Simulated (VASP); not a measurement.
# BiRh: cell size and functional, part 2 of 2

Aim: relax BiRh at several levels of theory and compare the cells. The starting structure is a measured crystal structure from the Crystallography Open Database. The first relaxation on each setting starts from this cell expanded by 3 % in volume.

VASP 6.6.1.

Results so far: PBEsol 20.64 Å³ an atom; LDA 20.21 Å³ an atom; PBE 21.59 Å³ an atom.

**5. Relaxation with PBEsol + D3(BJ)**

Level of this step: PBEsol with D3(BJ); plane waves and PAW (Bi_d, Rh_pv) (VASP).

D3 with Becke-Johnson damping keeps a finite attraction at short range. This run starts from the cell of an earlier relaxation, which isn't shown; the restart sets up the plane waves anew.

INCAR

```
SYSTEM = BiRh
PREC = Accurate
ENCUT = 450
EDIFF = 1E-06
NELM = 100
ISMEAR = 1
SIGMA = 0.15
LREAL = .FALSE.
ALGO = Normal
GGA = PS
IVDW = 12
NBANDS = 37
LASPH = .TRUE.
LORBIT = 11
LWAVE = .FALSE.
LCHARG = .FALSE.
KPAR = 8
IBRION = 2
NSW = 50
ISIF = 3
EDIFFG = -0.006
```

POSCAR

```
BiRh
1.0
    4.0612393074      0.0000000000      0.0000000000
   -2.0306196537      3.5171364111      0.0000000000
    0.0000000000      0.0000000000      5.5842485300
Bi Rh
2 2
Direct
    0.6666666667      0.3333333333      0.7500000000
    0.3333333333      0.6666666667      0.2500000000
    0.0000000000      0.0000000000      0.5000000000
    0.0000000000      0.0000000000      0.0000000000
```

KPOINTS

```
Automatic mesh
0
Gamma
12 12 6
0 0 0
```

PAW data sets: Bi_d and Rh_pv (PBE family, release 64).

Run with:

```console
mpirun -np 8 vasp_std
```

The log of the run:

```text
[banner, memory and clock lines left out]
running    8 mpi-ranks, on    1 nodes
[...]
[... a notice as in an earlier step ...]

 [... a notice as in an earlier step ...]

 LDA part: xc-table for (Slater+PW92), standard interpolation
 POSCAR, INCAR and KPOINTS ok, starting setup
[...]
entering main loop
       N       E                     dE             d eps       ncg     rms          rms(c)
DAV:   1     0.748341000725E+03    0.74834E+03   -0.31072E+04  5773   0.192E+03
DAV:   2     0.398933072901E+02   -0.70845E+03   -0.69215E+03  5741   0.580E+02
DAV:   3    -0.232623918724E+02   -0.63156E+02   -0.61070E+02  6173   0.182E+02
DAV:   4    -0.258003849817E+02   -0.25380E+01   -0.25234E+01  6445   0.374E+01
[...]
DAV:  10    -0.254815415292E+02    0.45638E-04   -0.38937E-04  6901   0.205E-01    0.299E-02
DAV:  11    -0.254815516393E+02   -0.10110E-04   -0.43993E-05  7341   0.451E-02    0.577E-03
DAV:  12    -0.254815508718E+02    0.76753E-06   -0.56201E-06  5696   0.198E-02
   1 F= -.27899320E+02 E0= -.27898594E+02  d E =-.278993E+02
[...]
reached required accuracy - stopping structural energy minimisation
```

Run time: 27 s. Hardware: 8 MPI ranks of Intel Xeon Platinum 8488C (Sapphire Rapids), shared host; peak memory 2.4 GiB.

From OUTCAR (step 5):

```text
 Edisp (eV)   -2.41777

  Total      -0.00214    -0.00214     0.00152    -0.00000    -0.00000    -0.00000
  in kB      -0.04294    -0.04294     0.03046    -0.00000    -0.00000    -0.00000
  external pressure =       -0.02 kB  Pullay stress =        0.00 kB

 POSITION                                       TOTAL-FORCE (eV/Angst)
 -----------------------------------------------------------------------------------
      2.03062      1.17238      4.18819        -0.000000      0.000000      0.000000
     -0.00000      2.34476      1.39606         0.000000     -0.000000      0.000000
      0.00000      0.00000      2.79212         0.000000      0.000000      0.000000
      0.00000      0.00000      0.00000        -0.000000      0.000000      0.000000
 -----------------------------------------------------------------------------------
    total drift:                                0.000000     -0.000000      0.000000

  FREE ENERGIE OF THE ION-ELECTRON SYSTEM (eV)
  ---------------------------------------------------
  free  energy   TOTEN  =       -27.8993202515 eV

  energy  without entropy=      -27.8971407071  energy(sigma->0) =      -27.89859374

[... 2 parts as in an earlier step ...]

[... 2 further parts left out ...]
[key lines of the parts left out:]
E-fermi :  10.3455
```

With PBEsol + D3(BJ) the relaxed cell holds 19.941 Å³ an atom, -2.96 % against the measured cell, with a = 4.061 Å and c = 5.584 Å. That is -3.37 % from PBEsol.

**6. Relaxation with r2SCAN**

r2SCAN adds the kinetic-energy density, costs more than a GGA and is run with LASPH.

Edit INCAR of step 5 so:

```diff
@@ -9,6 +9,5 @@
 ALGO = Normal
-GGA = PS
-IVDW = 12
+METAGGA = R2SCAN
+LASPH = .TRUE.
 NBANDS = 37
-LASPH = .TRUE.
 LORBIT = 11
```

POSCAR

```
BiRh
1.0
    4.1345372898      0.0000000000      0.0000000000
   -2.0672686449      3.5806143259      0.0000000000
    0.0000000000      0.0000000000      5.7190729536
Bi Rh
2 2
Direct
    0.6666666667      0.3333333333      0.7500000000
    0.3333333333      0.6666666667      0.2500000000
    0.0000000000      0.0000000000      0.5000000000
    0.0000000000      0.0000000000      0.0000000000
```

KPOINTS is that of step 5.

Run with:

```console
mpirun -np 8 vasp_std
```

The log of the run:

```text
[banner, memory and clock lines left out]
running    8 mpi-ranks, on    1 nodes
[...]
[... a notice as in an earlier step ...]

 [... a notice as in an earlier step ...]

 LDA part: xc-table for (None), standard interpolation
 POSCAR, INCAR and KPOINTS ok, starting setup
[...]
entering main loop
       N       E                     dE             d eps       ncg     rms          rms(c)
DAV:   1     0.609469547425E+03    0.60947E+03   -0.31805E+04  5730   0.194E+03
DAV:   2    -0.114056811471E+03   -0.72353E+03   -0.70687E+03  5734   0.586E+02
DAV:   3    -0.179070266830E+03   -0.65013E+02   -0.62744E+02  6222   0.186E+02
DAV:   4    -0.181840835454E+03   -0.27706E+01   -0.27515E+01  6598   0.389E+01
[...]
DAV:  12    -0.166005018615E+03   -0.32900E-05   -0.34839E-05  7555   0.421E-02    0.136E-02
DAV:  13    -0.166005016030E+03    0.25853E-05   -0.10990E-05  5392   0.225E-02    0.315E-03
DAV:  14    -0.166005015579E+03    0.45078E-06   -0.70492E-07  3302   0.780E-03
   1 F= -.16600502E+03 E0= -.16600432E+03  d E =-.166005E+03
[... from here on, the cycles between the ionic steps are left out ...]
   2 F= -.16600465E+03 E0= -.16600399E+03  d E =0.369609E-03
   3 F= -.16600559E+03 E0= -.16600491E+03  d E =-.571292E-03
   4 F= -.16600569E+03 E0= -.16600501E+03  d E =-.101825E-03
   5 F= -.16600570E+03 E0= -.16600502E+03  d E =-.113184E-03
[...]
reached required accuracy - stopping structural energy minimisation
```

Wall time 5.9 min (8 MPI ranks); peak memory 2.6 GiB.

OUTCAR, selected parts (step 6):

```text
  Total        0.0035178      0.0035178      0.0035843      0.0000000      0.0000000      0.0000000
  in kB        0.0668049      0.0668049      0.0680690      0.0000000      0.0000000      0.0000000
  external PRESSURE =       0.0672263 kB  Pullay stress =       0.0000000 kB

 POSITION                                       TOTAL-FORCE (eV/Angst)
 -----------------------------------------------------------------------------------
      2.06735      1.19358      4.27379         0.000000     -0.000000      0.000000
     -0.00000      2.38717      1.42460        -0.000000      0.000000      0.000000
     -0.00000     -0.00000      2.84919        -0.000000     -0.000000      0.000000
      0.00000      0.00000     -0.00000         0.000000     -0.000000      0.000000
 -----------------------------------------------------------------------------------
    total drift:                               -0.000000      0.000000      0.000000

  FREE ENERGIE OF THE ION-ELECTRON SYSTEM (eV)
  ---------------------------------------------------
  free  energy   TOTEN  =      -166.0057000555 eV

  energy  without entropy=     -166.0036740228  energy(sigma->0) =     -166.00502471

[... 2 parts as in an earlier step ...]

[... 2 further parts left out ...]
[key lines of the parts left out:]
E-fermi :   9.5603
```

With r2SCAN the relaxed cell holds 21.092 Å³ an atom, +2.64 % against the measured cell, with a = 4.135 Å and c = 5.698 Å. That is +2.21 % from PBEsol.

**7. Relaxation with r2SCAN + rVV10**

rVV10 adds a nonlocal correlation energy for dispersion.

Edit INCAR of step 6 so:

```diff
@@ -10,2 +10,6 @@
 METAGGA = R2SCAN
+LUSE_VDW = .TRUE.
+IVDW_NL = 2
+BPARAM = 11.95
+CPARAM = 0.0093
 LASPH = .TRUE.
```

POSCAR is that of step 6.

KPOINTS is that of step 6.

Run with:

```console
mpirun -np 8 vasp_std
```

The log of the run:

```text
[banner, memory and clock lines left out]
running    8 mpi-ranks, on    1 nodes
[...]
[... a notice as in an earlier step ...]

|                                                                             |
|               ----> ADVICE to this user running VASP <----                  |
|                                                                             |
|     You have switched on vdW-DFT.                                           |
|     This routine was written and supplied by Jiri Klimes. We recommend      |
|     that you carefully read and cite the following publications:            |
|       J. Klimes, D.R. Bowler, A. Michelides                                 |
|          J. Phys.: Cond Matt. 22 022201 (2010)                              |
|       J. Klimes, D.R. Bowler, A. Michelides                                 |
|          Phys. Rev. B. 83, 195131 (2011)                                    |
|     and references therein.                                                 |
[...]
Total rVV10 correction in eV:      1.3982276    63.8857528
Total rVV10 correction in eV:      1.3982276    63.8857528
Total rVV10 correction in eV:      1.3982276    63.8857528
Total rVV10 correction in eV:      1.3982276    63.8857528
Total rVV10 correction in eV:      1.3982331    63.8857528
Total rVV10 correction in eV:      1.3982331    63.8857528
Total rVV10 correction in eV:      1.3982331    63.8857528
Total rVV10 correction in eV:      1.3982331    63.8857528
Total rVV10 correction in eV:      1.3982331    63.8857528
Total rVV10 correction in eV:      1.3982331    63.8857528
Total rVV10 correction in eV:      1.3982331    63.8857528
Total rVV10 correction in eV:      1.3982331    63.8857528
   1 F= -.16460579E+03 E0= -.16460509E+03  d E =-.164606E+03
[... from here on, the cycles between the ionic steps are left out ...]
   2 F= -.16459615E+03 E0= -.16459559E+03  d E =0.963288E-02
   3 F= -.16461323E+03 E0= -.16461260E+03  d E =-.744082E-02
   4 F= -.16461322E+03 E0= -.16461259E+03  d E =-.743852E-02
   5 F= -.16461329E+03 E0= -.16461266E+03  d E =-.654744E-04
   6 F= -.16461330E+03 E0= -.16461267E+03  d E =-.710153E-04
   7 F= -.16461330E+03 E0= -.16461267E+03  d E =-.747746E-04
   8 F= -.16461330E+03 E0= -.16461267E+03  d E =-.746994E-04
[...]
reached required accuracy - stopping structural energy minimisation
```

Elapsed: 16 min, on 8 MPI ranks; peak memory 3.7 GiB.

Parts of OUTCAR (step 7):

```text
  Total        0.0204557      0.0204557      0.0135531      0.0000000      0.0000000      0.0000000
  in kB        0.3928619      0.3928619      0.2602953      0.0000000      0.0000000      0.0000000
  external PRESSURE =       0.3486731 kB  Pullay stress =       0.0000000 kB

 POSITION                                       TOTAL-FORCE (eV/Angst)
 -----------------------------------------------------------------------------------
      2.05902      1.18877      4.26025        -0.000000      0.000000      0.000000
     -0.00000      2.37755      1.42008         0.000000     -0.000000     -0.000000
      0.00000     -0.00000      2.84016        -0.000000      0.000000     -0.000000
      0.00000      0.00000      0.00000        -0.000000      0.000000     -0.000000
 -----------------------------------------------------------------------------------
    total drift:                               -0.000000      0.000000      0.000000

  FREE ENERGIE OF THE ION-ELECTRON SYSTEM (eV)
  ---------------------------------------------------
  free  energy   TOTEN  =      -164.6132993058 eV

  energy  without entropy=     -164.6114142106  energy(sigma->0) =     -164.61267094

[... 2 parts as in an earlier step ...]

[... 2 further parts left out ...]
[key lines of the parts left out:]
E-fermi :   9.7128
```

With r2SCAN + rVV10 the relaxed cell holds 20.856 Å³ an atom, +1.49 % against the measured cell, with a = 4.118 Å and c = 5.680 Å. That is +1.06 % from PBEsol.

**8. The runs compared**

| level | volume (Å³/atom) | against the measured cell (%) | a (Å) | c (Å) | pressure left (GPa) | core minutes |
| --- | --- | --- | --- | --- | --- | --- |
| PBEsol | 20.636 | 0.42 | 4.1111 | 5.6395 | -0.01 | 32.5 |
| LDA | 20.21 | -1.65 | 4.0814 | 5.6038 | -0.03 | 22.0 |
| PBE | 21.592 | 5.07 | 4.1722 | 5.7291 | 0.02 | 22.3 |
| PBEsol + D3(BJ) | 19.941 | -2.96 | 4.0612 | 5.5842 | 0.0 | 25.9 |
| r2SCAN | 21.092 | 2.64 | 4.1347 | 5.6984 | 0.01 | 47.3 |
| r2SCAN + rVV10 | 20.856 | 1.49 | 4.118 | 5.6803 | 0.03 | 125.0 |

Core minutes are wall time times ranks, summed over the relaxations behind a row (those for a bulk modulus apart), on shared hosts.

**9. Results**

```
volume, PBEsol          : 20.64 Å³/atom
volume, LDA             : 20.21 Å³/atom
volume, PBE             : 21.59 Å³/atom
volume, PBEsol + D3(BJ) : 19.94 Å³/atom
volume, r2SCAN          : 21.09 Å³/atom
volume, r2SCAN + rVV10  : 20.86 Å³/atom
```

**Reading.** Across 6 levels the volume of BiRh spans 8.3 %, from 19.94 Å³ an atom (PBEsol + D3(BJ)) to 21.59 Å³ (PBE). Against the measured volume of the starting structure, PBEsol comes nearest (+0.4 %) and PBE lies farthest (+5.1 %). The measured cell holds zero-point expansion and, unless it was taken cold, thermal expansion, which the runs lack, so small differences decide nothing. Adding D3(BJ) to PBEsol changes the volume by -3.4 %. Adding rVV10 to r2SCAN changes the volume by -1.1 %. Spin-orbit coupling is left out of all runs, which can matter with elements this heavy. All runs keep the symmetry of the start, so they can't find a distortion of lower symmetry. Further runs on this material are not shown.

[Lines on the potential files, build, host, timing and source positions are cut from VASP's logs without a mark.]

[Logs are printed without paths, hosts, clocks, repeated set-up lines and the standing remarks that a program may print on its own settings, such as how far it seeks lower states.]

[Hosts, paths, dates, database ids (printed as entryN), source tags and the programs' standing remarks are cut or masked in the printed files.]
